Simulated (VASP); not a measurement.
# Ti6CO in VASP: a series of runs

Runs on Ti6CO. Level: PBE. Tasks: single point.

Program: VASP 6.6.1. These are calculated values, not measurements. Logs are shortened: lines on timing, memory, paths and dates and some standing lists are left out, and cuts for length are marked.

### Step 1. The cell of the first run

The cell holds a slab with vacuum, 8 atoms: a = 4.604 Å, b = 4.604 Å, c = 22.497 Å, α = 90.00°, β = 90.00°, γ = 120.00°.

### Step 2. Single point, PBE

File INCAR:

```
SYSTEM = Ti6CO
PREC = Accurate
ENCUT = 520
EDIFF = 1E-6
ISMEAR = 0
SIGMA = 0.1
LREAL = .FALSE.
LASPH = .TRUE.
NELM = 120
ALGO = Normal
ISIF = 2
LWAVE = .FALSE.
LCHARG = .FALSE.
LDIPOL = .TRUE.
IDIPOL = 3
DIPOL = 0.5 0.5 0.319
GGA = PE
NBANDS = 51
GGA_COMPAT = .FALSE.
NELMDL = -8
```

File KPOINTS:

```
Automatic mesh
0
G
  6 6 1
  0 0 0
```

File POSCAR:

```
Ti6CO
1.0
    4.6037402164      0.0000000000      0.0000000000
   -2.3018701082      3.9869559799      0.0000000000
    0.0000000000      0.0000000000     22.4968206792
Ti C O
6 1 1
Direct
    0.6666666667      0.3333333333      0.1778029019
    0.3333333333      0.6666666667      0.2195747837
    0.0000000000      0.0000000000      0.2613466656
    0.6666666667      0.3333333333      0.2980472718
    0.3333333333      0.6666666667      0.3304570052
    0.0000000000      0.0000000000      0.3776898434
    0.3697627958      0.7395255916      0.4416988881
    0.6302372042      1.2604744084      0.4416988881
```

Potentials or basis: VASP PAW PBE potentials, release 64 (Ti_sv, C, O).

Started as:

```
$ cat potpaw_PBE.64/Ti_sv/POTCAR potpaw_PBE.64/C/POTCAR potpaw_PBE.64/O/POTCAR > POTCAR
$ mpirun -np 1 vasp_std > vasp.out
```

OUTCAR:

```text
SYSTEM = Ti6CO
   PREC = Accurate
   ENCUT = 520
   EDIFF = 1E-6
   ISMEAR = 0
   LREAL = .FALSE.
   LASPH = .TRUE.
   NELM = 120
   ISIF = 2
   GGA = PE
   NELMDL = -8

 ion  position               nearest neighbor table
   1  0.667  0.333  0.178-   4 2.71   2 2.82   2 2.82   2 2.82
   2  0.333  0.667  0.220-   5 2.49   1 2.82   1 2.82   3 2.82   1 2.82   3 2.82   3 2.82
   3  0.000  0.000  0.261-   6 2.62   4 2.78   4 2.78   4 2.78   2 2.82   2 2.82   2 2.82
   4  0.667  0.333  0.298-   1 2.71   5 2.76   5 2.76   5 2.76   3 2.78   3 2.78   3 2.78
   5  0.333  0.667  0.330-   2 2.49   4 2.76   4 2.76   4 2.76   6 2.86   6 2.86   6 2.86
   6  0.000  0.000  0.378-   3 2.62   5 2.86   5 2.86   5 2.86
   7  0.370  0.740  0.442-
   8  0.630  0.260  0.442-

  LATTYP: Found a hexagonal cell.
 ALAT       =     4.6037402164
 C/A-ratio  =     4.8866399105

  Lattice vectors:

 A1 = (   4.6037402164,   0.0000000000,   0.0000000000)
 A2 = (  -2.3018701082,   3.9869559799,   0.0000000000)
 A3 = (   0.0000000000,   0.0000000000,  22.4968206792)

Analysis of symmetry for initial positions (statically):
=====================================================================
 Subroutine PRICEL returns:
 Original cell was already a primitive cell.

 Routine SETGRP: Setting up the symmetry group for a
 hexagonal supercell.

 Subroutine GETGRP returns: Found  2 space group operations
 (whereof  2 operations were pure point group operations)
 out of a pool of 24 trial point group operations.

The static configuration has the point symmetry C_1h.

Analysis of symmetry for dynamics (positions and initial velocities):
=====================================================================
 Subroutine PRICEL returns:
 Original cell was already a primitive cell.

 Routine SETGRP: Setting up the symmetry group for a
 hexagonal supercell.

 Subroutine GETGRP returns: Found  2 space group operations
 (whereof  2 operations were pure point group operations)
 out of a pool of 24 trial point group operations.

The dynamic configuration has the point symmetry C_1h.

 Subroutine INISYM returns: Found  2 space group operations
 (whereof  2 operations are pure point group operations),
 and found     1 'primitive' translations

----------------------------------------------------------------------------------------

                                     Primitive cell

  volume of cell :     412.9271

  direct lattice vectors                    reciprocal lattice vectors
     4.603740216  0.000000000  0.000000000     0.217214689  0.125408959  0.000000000
    -2.301870108  3.986955980  0.000000000     0.000000000  0.250817918  0.000000000
     0.000000000  0.000000000 22.496820679     0.000000000  0.000000000  0.044450725

  length of vectors
     4.603740216  4.603740216 22.496820679     0.250817918  0.250817918  0.044450725

  position of ions in fractional coordinates (direct lattice)
     0.666666667  0.333333333  0.177802902
     0.333333333  0.666666667  0.219574784
     0.000000000  0.000000000  0.261346666
     0.666666667  0.333333333  0.298047272
     0.333333333  0.666666667  0.330457005
     0.000000000  0.000000000  0.377689843
     0.369762796  0.739525592  0.441698888
     0.630237204  0.260474408  0.441698888

  ion indices of the primitive-cell ions
   primitive index   ion index
                 1           1
                 2           2
                 3           3
                 4           4
                 5           5
                 6           6
                 7           7
                 8           8

----------------------------------------------------------------------------------------

 KPOINTS: Automatic mesh

Automatic generation of k-mesh.
 Grid dimensions read from file:
 generate k-points for:    6    6    1

 Generating k-lattice:

  Cartesian coordinates                     Fractional coordinates (reciprocal lattice)
     0.036202448  0.020901493  0.000000000     0.166666667  0.000000000  0.000000000
     0.000000000  0.041802986  0.000000000     0.000000000  0.166666667  0.000000000
     0.000000000  0.000000000  0.044450725     0.000000000  0.000000000  1.000000000

  Length of vectors
     0.041802986  0.041802986  0.044450725

  Shift w.r.t. Gamma in fractional coordinates (k-lattice)
     0.000000000  0.000000000  0.000000000

 Subroutine IBZKPT returns following result:
 ===========================================

 Found     13 irreducible k-points:

 Following reciprocal coordinates:
            Coordinates               Weight
  0.000000  0.000000  0.000000      1.000000
  0.166667  0.000000  0.000000      4.000000
  0.000000  0.166667  0.000000      2.000000
  0.333333  0.000000  0.000000      4.000000
  0.000000  0.333333  0.000000      2.000000
  0.500000 -0.000000  0.000000      2.000000
  0.000000  0.500000  0.000000      1.000000
  0.166667  0.166667  0.000000      4.000000
 -0.333333  0.166667  0.000000      2.000000
  0.333333  0.166667  0.000000      4.000000
 -0.166667  0.500000  0.000000      4.000000
  0.500000  0.333333  0.000000      4.000000
  0.333333  0.333333  0.000000      2.000000
   k-points           NKPTS =     13   k-points in BZ     NKDIM =     13   number of bands    NBANDS=     51
   number of dos      NEDOS =    301   number of ions     NIONS =      8
   total plane-waves  NPLWV = 217728
   dimension x,y,z NGX =    36 NGY =   36 NGZ =  168
   dimension x,y,z NGXF=    72 NGYF=   72 NGZF=  336
   ions per type =               6   1   1
   NGX,Y,Z   is equivalent  to a cutoff of  13.00, 13.00, 12.41 a.u.
   NGXF,Y,Z  is equivalent  to a cutoff of  26.00, 26.00, 24.83 a.u.
 SYSTEM =  Ti6CO
   PREC   = accura    normal or accurate (medium, high low for compatibility)
   ISTART =      0    job   : 0-new  1-cont  2-samecut
   ICHARG =      2    charge: 1-file 2-atom 10-const
   ISPIN  =      1    spin polarized calculation?
   LNONCOLLINEAR =      F non collinear calculations
   LSORBIT =      F    spin-orbit coupling
   LASPH  =      T    aspherical Exc in radial PAW
   ENCUT  =  520.0 eV  38.22 Ry    6.18 a.u.   8.56  8.56 41.83*2*pi/ulx,y,z
   NELM   =    120;   NELMIN=  2; NELMDL= -8     # of ELM steps
   EDIFF  = 0.1E-05   stopping-criterion for ELM
   LREAL  =      F    real-space projection
   EDIFFG = 0.1E-04   stopping-criterion for IOM
   NSW    =      0    number of steps for IOM
   IBRION =     -1    ionic relax: 0-MD 1-quasi-New 2-CG
   NFREE  =      0    steps in history (QN), initial steepest desc. (CG)
   ISIF   =      2    stress and relaxation
   ISYM   =      2    0-nonsym 1-usesym 2-fastsym
   POTIM  = 0.5000    time-step for ionic-motion
   TEBEG  =    0.0;   TEEND  =   0.0 temperature during run
   PSTRESS=    0.0 pullay stress
   NELECT =      82.0000    total number of electrons
   NUPDOWN=      -1.0000    fix difference up-down
   EMIN   =  10.00;   EMAX   =-10.00  energy-range for DOS
   EFERMI =   0.00;   METHOD = LEGACY
   ISMEAR =     0;   SIGMA  =   0.10  broadening in eV -4-tet -1-fermi 0-gaus
   EFERMI_NEDOS =   21; number of points for ismear=-14 and -15
   IALGO  =     38    algorithm
   IMIX   =      4    mixing-type and parameters
     AMIX     =   0.40;   BMIX     =  1.00
     AMIX_MAG =   1.60;   BMIX_MAG =  1.00
  volume/ion in A,a.u.               =      51.62       348.32
  Fermi-wavevector in a.u.,A,eV,Ry     =   0.955113  1.804903 12.411803  0.912242
  Thomas-Fermi vector in A             =   2.083922
   LORBIT       =      0    0 simple, 1 ext, 2 COOP (PROOUT), +10 PAW based schemes
   GGA     = PE    functional components
   LHFCALC =     F    Hartree Fock is set to
   AEXX    =    0.0000 exact exchange contribution
   IVDW    =     0    specifies the selected vdW correction
   LEPSILON=     F    determine dielectric tensor
   LRPA    =     F    only Hartree local field effects (RPA)
 non-spin polarized calculation
 Gauss-broadening in eV      SIGMA  =   0.10
  energy-cutoff  :      520.00
  volume of cell :      412.93
 maximum number of plane-waves:     11163
 NGX is ok and might be reduce to    36
   NGX = 17   NGY = 17   NGZ = 83

 dipolmoment           0.000000      0.000000     -0.147621 electrons x Angstroem

 number of electron      81.9999982 magnetization

 dipolmoment           0.000000      0.000000      0.347657 electrons x Angstroem

 Free energy of the ion-electron system (eV)
  ---------------------------------------------------
  ext. energy  EPLUGINS =         0.00000000
  ---------------------------------------------------
  free energy    TOTEN  =       -52.24445813 eV

  energy without entropy =      -52.17630200  energy(sigma->0) =      -52.21038006

 E-fermi :  -1.3710     XC(G=0):  -4.3144

 val. band max:       -1.3791832087   @ k =   0.5000  -0.0000   0.0000
 cond. band min:      -1.3432822657   @ k =   0.1667   0.0000   0.0000
 fundamental gap:      0.0359009431
 Fermi energy:        -1.3710281049

 k-point     1 :       0.0000    0.0000    0.0000
  band No.  band energies     occupation
      1     -58.6751      2.00000
      2     -58.4358      2.00000
      3     -57.9221      2.00000
      4     -57.7707      2.00000
      5     -57.7031      2.00000
      6     -57.5890      2.00000
[... 43 lines left out ...]
     50       0.2732      0.00000
     51       0.4297      0.00000

 k-point     2 :       0.1667    0.0000    0.0000
  band No.  band energies     occupation
      1     -58.6748      2.00000
      2     -58.4352      2.00000
      3     -57.9156      2.00000
      4     -57.7705      2.00000
      5     -57.7087      2.00000
      6     -57.5913      2.00000
[... 43 lines left out ...]
     50       0.3337      0.00000
     51       0.3735      0.00000

 k-point     3 :       0.0000    0.1667    0.0000
  band No.  band energies     occupation
      1     -58.6748      2.00000
      2     -58.4352      2.00000
      3     -57.9156      2.00000
      4     -57.7705      2.00000
      5     -57.7087      2.00000
      6     -57.5913      2.00000
[... 43 lines left out ...]
     50       0.3359      0.00000
     51       0.4077      0.00000
[... 433 lines left out ...]
 k-point    12 :       0.5000    0.3333    0.0000
  band No.  band energies     occupation
      1     -58.6738      2.00000
      2     -58.4333      2.00000
      3     -57.8945      2.00000
      4     -57.7637      2.00000
      5     -57.7337      2.00000
      6     -57.5978      2.00000
[... 43 lines left out ...]
     50      -0.0040      0.00000
     51       0.2962      0.00000

 k-point    13 :       0.3333    0.3333    0.0000
  band No.  band energies     occupation
      1     -58.6737      2.00000
      2     -58.4330      2.00000
      3     -57.8910      2.00000
      4     -57.7544      2.00000
      5     -57.7460      2.00000
      6     -57.5989      2.00000
[... 43 lines left out ...]
     50      -0.1039      0.00000
     51       0.0416      0.00000

------------------------ aborting loop because EDIFF is reached ----------------------------------------

 vacuum level on the upper side and lower side of the slab       (xc-potential included)         1.523        -1.818

  FORCE on cell =-STRESS in cart. coord.  units (eV):
  Direction    XX          YY          ZZ          XY          YZ          ZX
  --------------------------------------------------------------------------------------
  -------------------------------------------------------------------------------------
  Total       -6.6419223    -10.2529332     -9.0653663      0.0000000     -0.9427330      0.0000000
  in kB      -25.7709826    -39.7818810    -35.1740634      0.0000000     -3.6578499      0.0000000
  external PRESSURE =     -33.5756423 kB  Pullay stress =       0.0000000 kB

 VOLUME and BASIS-vectors are now :
 -----------------------------------------------------------------------------
  energy-cutoff  :      520.00
  volume of cell :      412.93
      direct lattice vectors                 reciprocal lattice vectors
     4.603740216  0.000000000  0.000000000     0.217214689  0.125408959  0.000000000
    -2.301870108  3.986955980  0.000000000     0.000000000  0.250817918  0.000000000
     0.000000000  0.000000000 22.496820679     0.000000000  0.000000000  0.044450725

 POSITION                                       TOTAL-FORCE (eV/Angst)
 -----------------------------------------------------------------------------------
      2.30187      1.32899      4.00000         0.000000      0.041893      0.093492
     -0.00000      2.65797      4.93973         0.000000     -0.062880      0.547345
      0.00000      0.00000      5.87947         0.000000      0.008208     -0.699363
      2.30187      1.32899      6.70512         0.000000     -0.011072     -0.119546
     -0.00000      2.65797      7.43423         0.000000      0.264117      1.836895
      0.00000      0.00000      8.49682         0.000000      0.243079      3.034572
      0.00000      2.94846      9.93682         0.000000      3.027384     -2.628696
      2.30187      1.03850      9.93682        -0.000000     -3.510729     -2.064699
 -----------------------------------------------------------------------------------
    total drift:                                0.000001     -0.000081      0.000661

  FREE ENERGIE OF THE ION-ELECTRON SYSTEM (eV)
  ---------------------------------------------------
  free  energy   TOTEN  =       -52.2444581250 eV

  energy  without entropy=      -52.1763019975  energy(sigma->0) =      -52.21038006

 vacuum level on the upper side and lower side of the slab         5.311         1.888
```

Wall time 34 min (1 thread of AMD EPYC 7R13, shared host); peak memory 0.57 GiB.

What came out:

```
Free energy            : -52.2445 eV
Largest force          : 4.073 eV/Å
Band gap on the k mesh : zero (bands 41 and 42 overlap by 0.11 eV)
```

Forces on the atoms (eV/Å):
```
Ti   0.000  0.042  0.093
Ti   0.000 -0.063  0.547
Ti   0.000  0.008 -0.699
Ti   0.000 -0.011 -0.120
Ti   0.000  0.264  1.837
Ti   0.000  0.243  3.035
C    0.000  3.027 -2.629
O    0.000 -3.511 -2.065
```

### Step 3. Single point, PBE

File INCAR:

```
  PREC = Accurate
  ENCUT = 520
  EDIFF = 1E-6
  ISMEAR = 0
  SIGMA = 0.1
  LREAL = False
  LASPH = True
  NELM = 120
  ALGO = Normal
  ISIF = 2
  LWAVE = False
  LCHARG = False
  LDIPOL = True
  IDIPOL = 3
  DIPOL = 0.5 0.5 0.315
  GGA = PE
  NBANDS = 51
  GGA_COMPAT = False
  NELMDL = -8
```

File KPOINTS:

```
Automatic mesh
0
Gamma
  6 6 1
```

Edit POSCAR of step 2 so:

```diff
@@ -14,3 +14,3 @@
     0.0000000000      0.0000000000      0.3776898434
-    0.3697627958      0.7395255916      0.4416988881
-    0.6302372042      1.2604744084      0.4416988881
+    0.3490703175      0.6981406351      0.4274746559
+    0.6509296825      1.3018593649      0.4274746559
```

Potentials or basis: VASP PAW PBE potentials, release 64 (Ti_sv, C, O).

Started as:

```
$ cat potpaw_PBE.64/Ti_sv/POTCAR potpaw_PBE.64/C/POTCAR potpaw_PBE.64/O/POTCAR > POTCAR
$ mpirun -np 1 vasp_std > vasp.out
```

It took 24 min on 1 thread of AMD EPYC 7R13, shared host; peak memory 0.57 GiB.

Results (log left out):

```
Free energy            : -53.1294 eV
Largest force          : 3.277 eV/Å
Band gap on the k mesh : zero (bands 41 and 42 overlap by 0.16 eV)
```

Forces in eV/Å, atoms in the order of the input:
```
Ti   0.000  0.026  0.114
Ti   0.000 -0.025  0.543
Ti   0.000 -0.002 -0.806
Ti   0.000 -0.057  0.370
Ti   0.000  0.259  1.867
Ti   0.000  0.100  3.276
C    0.000  1.325 -2.598
O    0.000 -1.624 -2.766
```

Levels at points of the mesh, in eV from the Fermi level:
| k point | band 39 | band 40 | band 41 | band 42 | band 43 | band 44 |
| --- | --- | --- | --- | --- | --- | --- |
| (0.00, 0.00, 0.00) | -0.47 | -0.38 | -0.06 | -0.05 | 0.23 | 0.46 |
| (0.50, 0.00, 0.00) | -0.37 | -0.25 | -0.09 | -0.05 | 0.22 | 0.24 |
| (0.00, 0.50, 0.00) | -0.38 | -0.23 | -0.18 | -0.02 | 0.17 | 0.28 |

### Step 4. Single point, PBE

File INCAR:

```
PREC = Accurate ; ENCUT = 520
EDIFF = 1E-6 ; ISMEAR = 0
SIGMA = 0.1 ; LREAL = False
LASPH = True ; NELM = 120
ALGO = Normal ; ISIF = 2
LWAVE = False ; LCHARG = True
LDIPOL = True ; IDIPOL = 3
DIPOL = 0.5 0.5 0.322 ; GGA = PE
LELF = True ; LVHAR = True
LVACPOTAV = True ; NBANDS = 51
GGA_COMPAT = False ; NELMDL = -8
```

KPOINTS is that of step 3.

Edit POSCAR of step 3 so:

```diff
@@ -14,3 +14,3 @@
     0.0000000000      0.0000000000      0.3776898434
-    0.3490703175      0.6981406351      0.4274746559
-    0.6509296825      1.3018593649      0.4274746559
+    0.3490703175      0.6981406351      0.4559231202
+    0.6509296825      1.3018593649      0.4559231202
```

Started as:

```
$ cat potpaw_PBE.64/Ti_sv/POTCAR potpaw_PBE.64/C/POTCAR potpaw_PBE.64/O/POTCAR > POTCAR
$ mpirun -np 1 vasp_std > vasp.out
```

It took 26 min on 1 thread of AMD EPYC 7R13, shared host; peak memory 0.57 GiB.

Results (log left out):

| Property | Result |
| --- | --- |
| Free energy | -50.0973 eV |
| Largest force | 2.570 eV/Å |
| Band gap on the k mesh | zero (bands 41 and 42 overlap by 0.07 eV) |

Forces on the atoms (eV/Å):
```
Ti   0.000  0.016  0.076
Ti   0.000 -0.009  0.551
Ti   0.000  0.010 -0.668
Ti   0.000 -0.020 -0.240
Ti   0.000  0.083  1.351
Ti   0.000  0.133  2.566
C    0.000  1.296 -2.060
O    0.000 -1.508 -1.576
```

Levels at points of the mesh, in eV from the Fermi level:
| k point | band 37 | band 38 | band 39 | band 40 | band 41 | band 42 | band 43 | band 44 | band 45 | band 46 |
| --- | --- | --- | --- | --- | --- | --- | --- | --- | --- | --- |
| (0.00, 0.00, 0.00) | -0.50 | -0.49 | -0.32 | -0.21 | -0.10 | -0.02 | 0.02 | 0.10 | 0.49 | 0.51 |
| (0.50, 0.00, 0.00) | -0.65 | -0.40 | -0.40 | -0.23 | -0.08 | -0.01 | 0.17 | 0.31 | 0.45 | 0.59 |
| (0.00, 0.50, 0.00) | -0.63 | -0.44 | -0.40 | -0.25 | -0.06 | -0.03 | 0.14 | 0.27 | 0.57 | 0.66 |

### Step 5. Overview

```tsv
cell	gap on the mesh (eV)	largest force (eV/Å)
as given, atomic positions A	none	4.07
as given, atomic positions B	none	3.28
as given, atomic positions C	none	2.57
```

Alike in all rows: task single point; level PBE; potentials or basis VASP PAW PBE potentials, release 64 (Ti_sv, C, O); no spin polarisation; k mesh 6 × 6 × 1; cutoff (eV) 520; smearing gaussian 0.1 eV.

Absolute energies hang on the potentials; compare differences alone.

The gap in the log of VASP goes by the Fermi energy; the results here count the filled bands.